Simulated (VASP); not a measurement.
# Si (P6_3/mmc) in VASP: a series of runs

One crystal, Si, is run at these levels: PBE; tasks: single point.

Program: VASP 6.6.1. These are calculated values, not measurements. Logs are shortened: lines on timing, memory, paths and dates and some standing lists are left out, and cuts for length are marked.

## Step 1: Starting point

It takes space group P6_3/mmc (No. 194, hexagonal). The conventional cell has a = 2.420 Å, b = 2.420 Å, c = 4.236 Å, α = 90.00°, β = 90.00°, γ = 120.00°. Around Si (site symmetry -6m2) lie 12 Si at 2.42 to 2.54 Å.

This isn't the form of Si at room conditions, which is diamond.

## Step 2: Single point, PBE

INCAR reads:

```
SYSTEM = Si
PREC = Accurate
ENCUT = 520
EDIFF = 1E-7
ISMEAR = -1
SIGMA = 0.1
LREAL = .FALSE.
LASPH = .TRUE.
NELM = 60
ALGO = Normal
ISIF = 2
LWAVE = .FALSE.
LCHARG = .FALSE.
GGA = PE
NBANDS = 11
```

KPOINTS reads:

```
regular mesh
0
G
  16 16 8
  0 0 0
```

POSCAR reads:

```
Si
1.0
    2.4195600000      0.0000000000      0.0000000000
   -1.2097800000      2.0954003400      0.0000000000
    0.0000000000      0.0000000000      4.2363024181
Si
2
Direct
    0.3333333333      0.6666666667      0.2500000000
    0.6666666667      0.3333333333      0.7500000000
```

Potentials or basis: VASP PAW PBE potentials, release 64 (Si).

The run is started by

```console
$ cat potpaw_PBE.64/Si/POTCAR > POTCAR
$ mpirun -np 1 vasp_std > vasp.out
```

OUTCAR:

```text
SYSTEM = Si
   PREC = Accurate
   ENCUT = 520
   EDIFF = 1E-7
   ISMEAR = -1
   LREAL = .FALSE.
   LASPH = .TRUE.
   NELM = 60
   ISIF = 2
   GGA = PE

 ion  position               nearest neighbor table
   1  0.333  0.667  0.250-   2 2.54   2 2.54   2 2.54   2 2.54   2 2.54   2 2.54
   2  0.667  0.333  0.750-   1 2.54   1 2.54   1 2.54   1 2.54   1 2.54   1 2.54

  LATTYP: Found a hexagonal cell.
 ALAT       =     2.4195600000
 C/A-ratio  =     1.7508565268

  Lattice vectors:

 A1 = (   2.4195600000,   0.0000000000,   0.0000000000)
 A2 = (  -1.2097800000,   2.0954003400,   0.0000000000)
 A3 = (   0.0000000000,   0.0000000000,   4.2363024181)

Analysis of symmetry for initial positions (statically):
=====================================================================
 Subroutine PRICEL returns:
 Original cell was already a primitive cell.

 Routine SETGRP: Setting up the symmetry group for a
 hexagonal supercell.

 Subroutine GETGRP returns: Found 24 space group operations
 (whereof 12 operations were pure point group operations)
 out of a pool of 24 trial point group operations.

The static configuration has the point symmetry D_3d.
 The point group associated with its full space group is D_6h.

Analysis of symmetry for dynamics (positions and initial velocities):
=====================================================================
 Subroutine PRICEL returns:
 Original cell was already a primitive cell.

 Routine SETGRP: Setting up the symmetry group for a
 hexagonal supercell.

 Subroutine GETGRP returns: Found 24 space group operations
 (whereof 12 operations were pure point group operations)
 out of a pool of 24 trial point group operations.

The dynamic configuration has the point symmetry D_3d.
 The point group associated with its full space group is D_6h.

 Subroutine INISYM returns: Found 24 space group operations
 (whereof 12 operations are pure point group operations),
 and found     1 'primitive' translations

----------------------------------------------------------------------------------------

                                     Primitive cell

  volume of cell :      21.4778

  direct lattice vectors                    reciprocal lattice vectors
     2.419560000  0.000000000  0.000000000     0.413298286  0.238617886  0.000000000
    -1.209780000  2.095400340  0.000000000     0.000000000  0.477235773  0.000000000
     0.000000000  0.000000000  4.236302418     0.000000000  0.000000000  0.236054913

  length of vectors
     2.419560000  2.419559926  4.236302418     0.477235758  0.477235773  0.236054913

  position of ions in fractional coordinates (direct lattice)
     0.333333333  0.666666667  0.250000000
     0.666666667  0.333333333  0.750000000

  ion indices of the primitive-cell ions
   primitive index   ion index
                 1           1
                 2           2

----------------------------------------------------------------------------------------

 KPOINTS: regular mesh

Automatic generation of k-mesh.
 Grid dimensions read from file:
 generate k-points for:   16   16    8

 Generating k-lattice:

  Cartesian coordinates                     Fractional coordinates (reciprocal lattice)
     0.025831143  0.014913618  0.000000000     0.062500000  0.000000000  0.000000000
     0.000000000  0.029827236  0.000000000     0.000000000  0.062500000  0.000000000
     0.000000000  0.000000000  0.029506864     0.000000000  0.000000000  0.125000000

  Length of vectors
     0.029827235  0.029827236  0.029506864

  Shift w.r.t. Gamma in fractional coordinates (k-lattice)
     0.000000000  0.000000000  0.000000000

 Subroutine IBZKPT returns following result:
 ===========================================

 Found    150 irreducible k-points:

 Following reciprocal coordinates:
            Coordinates               Weight
  0.000000  0.000000  0.000000      1.000000
  0.062500 -0.000000  0.000000      6.000000
  0.125000 -0.000000  0.000000      6.000000
  0.187500  0.000000  0.000000      6.000000
  0.250000 -0.000000  0.000000      6.000000
  0.312500 -0.000000  0.000000      6.000000
[... 16 lines left out ...]
  0.187500  0.187500  0.000000      6.000000
  0.250000  0.187500  0.000000     12.000000
 [... further k-points ...]
   k-points           NKPTS =    150   k-points in BZ     NKDIM =    150   number of bands    NBANDS=     11
   number of dos      NEDOS =    301   number of ions     NIONS =      2
   total plane-waves  NPLWV =  10368
   dimension x,y,z NGX =    18 NGY =   18 NGZ =   32
   dimension x,y,z NGXF=    36 NGYF=   36 NGZF=   64
   ions per type =               2
   NGX,Y,Z   is equivalent  to a cutoff of  12.37, 12.37, 12.56 a.u.
   NGXF,Y,Z  is equivalent  to a cutoff of  24.74, 24.74, 25.12 a.u.
 SYSTEM =  Si
   PREC   = accura    normal or accurate (medium, high low for compatibility)
   ISTART =      0    job   : 0-new  1-cont  2-samecut
   ICHARG =      2    charge: 1-file 2-atom 10-const
   ISPIN  =      1    spin polarized calculation?
   LNONCOLLINEAR =      F non collinear calculations
   LSORBIT =      F    spin-orbit coupling
   LASPH  =      T    aspherical Exc in radial PAW
   ENCUT  =  520.0 eV  38.22 Ry    6.18 a.u.   4.50  4.50  7.88*2*pi/ulx,y,z
   NELM   =     60;   NELMIN=  2; NELMDL= -5     # of ELM steps
   EDIFF  = 0.1E-06   stopping-criterion for ELM
   LREAL  =      F    real-space projection
   EDIFFG = 0.1E-05   stopping-criterion for IOM
   NSW    =      0    number of steps for IOM
   IBRION =     -1    ionic relax: 0-MD 1-quasi-New 2-CG
   NFREE  =      0    steps in history (QN), initial steepest desc. (CG)
   ISIF   =      2    stress and relaxation
   ISYM   =      2    0-nonsym 1-usesym 2-fastsym
   POTIM  = 0.5000    time-step for ionic-motion
   TEBEG  =    0.0;   TEEND  =   0.0 temperature during run
   PSTRESS=    0.0 pullay stress
   NELECT =       8.0000    total number of electrons
   NUPDOWN=      -1.0000    fix difference up-down
   EMIN   =  10.00;   EMAX   =-10.00  energy-range for DOS
   EFERMI =   0.00;   METHOD = LEGACY
   ISMEAR =    -1;   SIGMA  =   0.10  broadening in eV -4-tet -1-fermi 0-gaus
   EFERMI_NEDOS =   21; number of points for ismear=-14 and -15
   IALGO  =     38    algorithm
   IMIX   =      4    mixing-type and parameters
     AMIX     =   0.40;   BMIX     =  1.00
     AMIX_MAG =   1.60;   BMIX_MAG =  1.00
  volume/ion in A,a.u.               =      10.74        72.47
  Fermi-wavevector in a.u.,A,eV,Ry     =   1.177899  2.225906 18.877348  1.387446
  Thomas-Fermi vector in A             =   2.314237
   LORBIT       =      0    0 simple, 1 ext, 2 COOP (PROOUT), +10 PAW based schemes
   GGA     = PE    functional components
   LHFCALC =     F    Hartree Fock is set to
   AEXX    =    0.0000 exact exchange contribution
   IVDW    =     0    specifies the selected vdW correction
   LEPSILON=     F    determine dielectric tensor
   LRPA    =     F    only Hartree local field effects (RPA)
 non-spin polarized calculation
  energy-cutoff  :      520.00
  volume of cell :       21.48
 maximum number of plane-waves:       604
 NGX is ok and might be reduce to    18
   NGX =  9   NGY =  9   NGZ = 15

 number of electron       8.0000000 magnetization

 Free energy of the ion-electron system (eV)
  ---------------------------------------------------
  ext. energy  EPLUGINS =         0.00000000
  ---------------------------------------------------
  free energy    TOTEN  =        -9.00026091 eV

  energy without entropy =       -8.98197041  energy(sigma->0) =       -8.99111566

 E-fermi :  14.5579     XC(G=0): -12.4376

 val. band max:       14.5105791931   @ k =   0.3125   0.3125   0.1250
 cond. band min:      14.5642904815   @ k =   0.0625  -0.0000   0.5000
 fundamental gap:      0.0537112884
 Fermi energy:        14.5579410639

 k-point     1 :       0.0000    0.0000    0.0000
  band No.  band energies     occupation
      1      -2.9125      2.00000
      2       4.8608      2.00000
      3       5.1442      2.00000
      4      25.6796      0.00000
      5      26.6995      0.00000
      6      26.6995      0.00000
      7      26.9100      0.00000
      8      26.9100      0.00000
      9      27.3477      0.00000
     10      31.4091      0.00000
     11      32.0020      0.00000

 k-point     2 :       0.0625   -0.0000    0.0000
  band No.  band energies     occupation
      1      -2.7833      2.00000
      2       4.9857      2.00000
      3       5.2653      2.00000
      4      24.0349      0.00000
      5      25.1913      0.00000
      6      25.7449      0.00000
      7      27.4161      0.00000
      8      27.5066      0.00000
      9      28.5964      0.00000
     10      30.4820      0.00000
     11      31.0106      0.00000

 k-point     3 :       0.1250   -0.0000    0.0000
  band No.  band energies     occupation
      1      -2.3964      2.00000
      2       5.3587      2.00000
      3       5.6286      2.00000
      4      20.9860      0.00000
      5      23.7949      0.00000
      6      25.1200      0.00000
      7      26.5337      0.00000
      8      27.4375      0.00000
      9      29.0038      0.00000
     10      29.0056      0.00000
     11      29.5197      0.00000

 k-point     4 :       0.1875    0.0000    0.0000
  band No.  band energies     occupation
      1      -1.7537      2.00000
      2       5.9732      2.00000
      3       6.2340      2.00000
      4      17.9379      0.00000
      5      22.6141      0.00000
      6      23.6380      0.00000
      7      25.1087      0.00000
      8      25.4266      0.00000
      9      28.4356      0.00000
     10      28.5422      0.00000
     11      28.6277      0.00000
[... 239 lines left out ...]
 k-point    22 :       0.4375    0.1250    0.0000
  band No.  band energies     occupation
      1       5.4764      2.00000
      2       5.5127      2.00000
      3      12.5893      2.00000
      4      12.7079      2.00000
      5      13.1828      2.00000
      6      13.8909      1.99747
      7      16.3307      0.00000
      8      22.6627      0.00000
      9      23.1799      0.00000
     10      26.8049      0.00000
     11      31.9715      0.00000

 k-point    23 :       0.1875    0.1875    0.0000
  band No.  band energies     occupation
      1       0.5386      2.00000
      2       8.0835      2.00000
      3       8.4108      2.00000
      4      14.2038      1.94368
      5      14.6590      0.53356
      6      21.1610      0.00000
      7      21.2416      0.00000
      8      22.2507      0.00000
      9      23.0637      0.00000
     10      29.4503      0.00000
     11      30.2471      0.00000

 k-point    24 :       0.2500    0.1875    0.0000
  band No.  band energies     occupation
      1       1.7973      2.00000
      2       9.0774      2.00000
      3       9.6156      2.00000
      4      11.9360      2.00000
      5      13.7592      1.99932
      6      19.1645      0.00000
      7      19.2083      0.00000
      8      21.2989      0.00000
      9      21.7837      0.00000
     10      29.9337      0.00000
     11      31.2291      0.00000

 [... further k-points ...]
[... 5 lines left out ...]
  --------------------------------------------------------------------------------------
  -------------------------------------------------------------------------------------
  Total        7.1547803      7.1547797      5.4844893      0.0000000      0.0000000      0.0000000
  in kB      533.7237408    533.7236970    409.1253742      0.0000000      0.0000000      0.0000000
  external PRESSURE =     492.1909373 kB  Pullay stress =       0.0000000 kB

 VOLUME and BASIS-vectors are now :
 -----------------------------------------------------------------------------
  energy-cutoff  :      520.00
  volume of cell :       21.48
      direct lattice vectors                 reciprocal lattice vectors
     2.419560000  0.000000000  0.000000000     0.413298286  0.238617886  0.000000000
    -1.209780000  2.095400340  0.000000000     0.000000000  0.477235773  0.000000000
     0.000000000  0.000000000  4.236302418     0.000000000  0.000000000  0.236054913

 POSITION                                       TOTAL-FORCE (eV/Angst)
 -----------------------------------------------------------------------------------
     -0.00000      1.39693      1.05908        -0.000000      0.000000      0.000000
      1.20978      0.69847      3.17723         0.000000     -0.000000      0.000000
 -----------------------------------------------------------------------------------
    total drift:                               -0.000000      0.000000     -0.000000

  FREE ENERGIE OF THE ION-ELECTRON SYSTEM (eV)
  ---------------------------------------------------
  free  energy   TOTEN  =        -9.0002609130 eV

  energy  without entropy=       -8.9819704077  energy(sigma->0) =       -8.99111566
```

It took 14 s on 1 thread of Intel Xeon Platinum 8488C (Sapphire Rapids), shared host; peak memory 0.14 GiB.

What came out:

| Quantity | Value |
| --- | --- |
| Free energy | -9.0003 eV |
| Pressure | 49.2 GPa |
| Band gap on the k mesh | none (metal or under the smearing width) |

Caveat: the pressure on the cell as given is tens of GPa.

[end of part 1 of 3]
